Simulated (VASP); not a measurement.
# Co (P6_3/mmc) in VASP: further runs

Co is run at these levels: PBE; tasks: single point.

All numbers are computed with VASP 6.6.1; they aren't measurements. Logs are shortened: lines on timing, memory, paths and dates and some standing lists are left out, and cuts for length are marked.

### Step 1. The cell of the first run

Symmetry: P6_3/mmc, No. 194, hexagonal system. The conventional cell has a = 2.496 Å, b = 2.496 Å, c = 4.046 Å, α = 90.00°, β = 90.00°, γ = 120.00°. Within 3.3 Å of Co (site symmetry -6m2) lie 12 Co at 2.48 to 2.50 Å.

### Step 2. Single point, PBE, collinear spin, ferromagnetic start

The input, INCAR:

```
PREC = Accurate
ENCUT = 600
EDIFF = 1E-6
ISMEAR = -1
SIGMA = 0.5
LREAL = F
LASPH = T
NELM = 200
ALGO = Normal
ISIF = 2
LWAVE = F
LCHARG = T
ISPIN = 2
MAGMOM = 1.7 1.7
LORBIT = 11
LMAXMIX = 4
GGA = PE
LELF = T
LVHAR = T
NBANDS = 20
GGA_COMPAT = F
```

The input, KPOINTS:

```
Automatic mesh
0
Gamma
  18 18 10
```

The input, POSCAR:

```
Co
1.0
    2.4959767721      0.0000000291      0.0000000000
   -1.2479884113      2.1615792774      0.0000000000
    0.0000000000      0.0000000000      4.0463526776
Co
2
Direct
    0.3333333333      0.6666666667      0.2500000000
    0.6666666667      0.3333333333      0.7500000000
```

Potentials or basis: VASP PAW PBE potentials, release 64 (Co).

On the command line:

```
cat potpaw_PBE.64/Co/POTCAR > POTCAR
mpirun -np 1 vasp_std > vasp.out
```

OUTCAR:

```text
PREC = Accurate
   ENCUT = 600
   EDIFF = 1E-6
   ISMEAR = -1
   LREAL = F
   LASPH = T
   NELM = 200
   ISIF = 2
   ISPIN = 2
   LORBIT = 11
   GGA = PE

 ion  position               nearest neighbor table
   1  0.333  0.667  0.250-   2 2.48   2 2.48   2 2.48   2 2.48   2 2.48   2 2.48
   2  0.667  0.333  0.750-   1 2.48   1 2.48   1 2.48   1 2.48   1 2.48   1 2.48

  LATTYP: Found a hexagonal cell.
 ALAT       =     2.4959767721
 C/A-ratio  =     1.6211499734

  Lattice vectors:

 A1 = (   2.4959767721,   0.0000000291,   0.0000000000)
 A2 = (  -1.2479884113,   2.1615792774,   0.0000000000)
 A3 = (   0.0000000000,   0.0000000000,   4.0463526776)

Analysis of symmetry for initial positions (statically):
=====================================================================
 Subroutine PRICEL returns:
 Original cell was already a primitive cell.

 Routine SETGRP: Setting up the symmetry group for a
 hexagonal supercell.

 Subroutine GETGRP returns: Found 24 space group operations
 (whereof 12 operations were pure point group operations)
 out of a pool of 24 trial point group operations.

The static configuration has the point symmetry D_3d.
 The point group associated with its full space group is D_6h.

Analysis of symmetry for dynamics (positions and initial velocities):
=====================================================================
 Subroutine PRICEL returns:
 Original cell was already a primitive cell.

 Routine SETGRP: Setting up the symmetry group for a
 hexagonal supercell.

 Subroutine GETGRP returns: Found 24 space group operations
 (whereof 12 operations were pure point group operations)
 out of a pool of 24 trial point group operations.

The dynamic configuration has the point symmetry D_3d.
 The point group associated with its full space group is D_6h.

Analysis of structural, dynamic, and magnetic symmetry:
=====================================================================
 Subroutine PRICEL returns:
 Original cell was already a primitive cell.

 Routine SETGRP: Setting up the symmetry group for a
 hexagonal supercell.

 Subroutine GETGRP returns: Found 24 space group operations
 (whereof 12 operations were pure point group operations)
 out of a pool of 24 trial point group operations.

The overall configuration has the point symmetry D_3d.
 The point group associated with its full space group is D_6h.

 Subroutine INISYM returns: Found 24 space group operations
[... 117 lines left out ...]
     AMIX_MAG =   1.60;   BMIX_MAG =  1.00
  volume/ion in A,a.u.               =      10.92        73.66
  Fermi-wavevector in a.u.,A,eV,Ry     =   1.535114  2.900944 32.063132  2.356574
  Thomas-Fermi vector in A             =   2.641947
   LORBIT       =     11    0 simple, 1 ext, 2 COOP (PROOUT), +10 PAW based schemes
   GGA     = PE    functional components
   LHFCALC =     F    Hartree Fock is set to
   AEXX    =    0.0000 exact exchange contribution
   IVDW    =     0    specifies the selected vdW correction
   LEPSILON=     F    determine dielectric tensor
   LRPA    =     F    only Hartree local field effects (RPA)
 spin polarized calculation
  energy-cutoff  :      600.00
  volume of cell :       21.83
 maximum number of plane-waves:       756
 NGX is ok and might be reduce to    20
   NGX =  9   NGY =  9   NGZ = 17

 number of electron      17.9999995 magnetization      -0.0271698

 number of electron      17.9999995 magnetization       0.0020868

 Free energy of the ion-electron system (eV)
  ---------------------------------------------------
  ext. energy  EPLUGINS =         0.00000000
  ---------------------------------------------------
  free energy    TOTEN  =       -15.29563157 eV

  energy without entropy =      -12.43676281  energy(sigma->0) =      -13.86619719

 E-fermi :  10.1926     XC(G=0): -13.3820

 val. band max:       10.1924936235   @ k =   0.1111   0.0000   0.3000
 cond. band min:      10.1927224616   @ k =   0.5000   0.0000   0.2000
 fundamental gap:      0.0002288381
 Fermi energy:        10.1926196475

 spin component 1

 k-point     1 :       0.0000    0.0000    0.0000
  band No.  band energies     occupation
      1       1.2913      1.00000
      2       5.5486      0.99991
      3       8.3624      0.97492
      4       8.4010      0.97296
      5       8.4010      0.97296
      6       8.7318      0.94890
[... 541 lines left out ...]
     19      32.7537      0.00000
     20      35.1333      0.00000

 [... further k-points ...]

 spin component 2

 k-point     1 :       0.0000    0.0000    0.0000
  band No.  band energies     occupation
      1       1.2915      1.00000
      2       5.5493      0.99991
      3       8.3635      0.97487
      4       8.4021      0.97291
      5       8.4021      0.97291
      6       8.7329      0.94880
[... 541 lines left out ...]
     19      32.7540      0.00000
     20      35.1336      0.00000

 [... further k-points ...]

------------------------ aborting loop because EDIFF is reached ----------------------------------------

  FORCE on cell =-STRESS in cart. coord.  units (eV):
  Direction    XX          YY          ZZ          XY          YZ          ZX
  --------------------------------------------------------------------------------------
  -------------------------------------------------------------------------------------
  Total       -0.0612386     -0.0612386     -0.0644649      0.0000000      0.0000000     -0.0000000
  in kB       -4.4942857     -4.4942857     -4.7310597      0.0000000      0.0000000     -0.0000000
  external PRESSURE =      -4.5732104 kB  Pullay stress =       0.0000000 kB

 VOLUME and BASIS-vectors are now :
 -----------------------------------------------------------------------------
  energy-cutoff  :      600.00
  volume of cell :       21.83
      direct lattice vectors                 reciprocal lattice vectors
     2.495976772  0.000000029  0.000000000     0.400644751  0.231312361  0.000000000
    -1.247988411  2.161579277  0.000000000    -0.000000005  0.462624713  0.000000000
     0.000000000  0.000000000  4.046352678     0.000000000  0.000000000  0.247136144

 POSITION                                       TOTAL-FORCE (eV/Angst)
 -----------------------------------------------------------------------------------
     -0.00000      1.44105      1.01159        -0.000000      0.000000      0.000000
      1.24799      0.72053      3.03476         0.000000     -0.000000      0.000000
 -----------------------------------------------------------------------------------
    total drift:                                0.000000      0.000000     -0.000000

  FREE ENERGIE OF THE ION-ELECTRON SYSTEM (eV)
  ---------------------------------------------------
  free  energy   TOTEN  =       -15.2956315687 eV

  energy  without entropy=      -12.4367628082  energy(sigma->0) =      -13.86619719

 total charge

# of ion       s       p       d       tot
------------------------------------------
    1        0.485   0.512   7.268   8.265
    2        0.485   0.512   7.268   8.265
--------------------------------------------------
tot          0.969   1.023  14.537  16.530

 magnetization (x)

# of ion       s       p       d       tot
------------------------------------------
    1       -0.000  -0.000   0.001   0.001
    2       -0.000  -0.000   0.001   0.001
--------------------------------------------------
tot         -0.000  -0.000   0.002   0.002
```

Run time: 5.7 min. Hardware: 1 thread of Oxide Virtual Turin-like, shared host; peak memory 0.24 GiB.

Results:

```
Free energy                                           : -15.2956 eV
Pressure                                              : -0.5 GPa
Band gap on the k mesh                                : zero (filled and empty bands overlap)
Net moment                                            : 0.00 μB per cell
Valence electrons inside the program's atomic spheres : Co 8.27
```

Levels at points of the mesh, in eV from the Fermi level:
Spin up:
```tsv
k point	band 7	band 8	band 9	band 10	band 11	band 12
(0.00, 0.00, 0.00)	-1.46	-1.07	-1.07	-0.16	0.06	0.06
(0.50, 0.00, 0.00)	-1.43	0.20	0.30	0.35	1.82	3.72
(0.00, 0.00, 0.50)	-1.86	-1.86	-0.26	-0.26	-0.26	-0.26
(0.50, 0.00, 0.50)	-0.37	-0.37	0.29	0.29	1.78	1.78
```
Spin down:
```
           k point  band 5  band 6  band 7  band 8  band 9  band 10  band 11  band 12  band 13  band 14
(0.00, 0.00, 0.00)   -1.79   -1.46   -1.46   -1.07   -1.07    -0.16     0.06     0.06     6.72    21.79
(0.50, 0.00, 0.00)   -1.94   -1.79   -1.42    0.20    0.30     0.35     1.82     3.73     9.79    10.42
(0.00, 0.00, 0.50)   -1.85   -1.85   -1.85   -1.85   -0.26    -0.26    -0.26    -0.26    15.05    15.05
(0.50, 0.00, 0.50)   -0.95   -0.95   -0.36   -0.36    0.29     0.29     1.78     1.78     7.61     7.61
```

Caveat: so wide a smearing shifts energies and pressures; the moments typed at the start vanished in this run.

[end of part 1 of 2]

The gap in the log of VASP goes by the Fermi energy; the results here count the filled bands.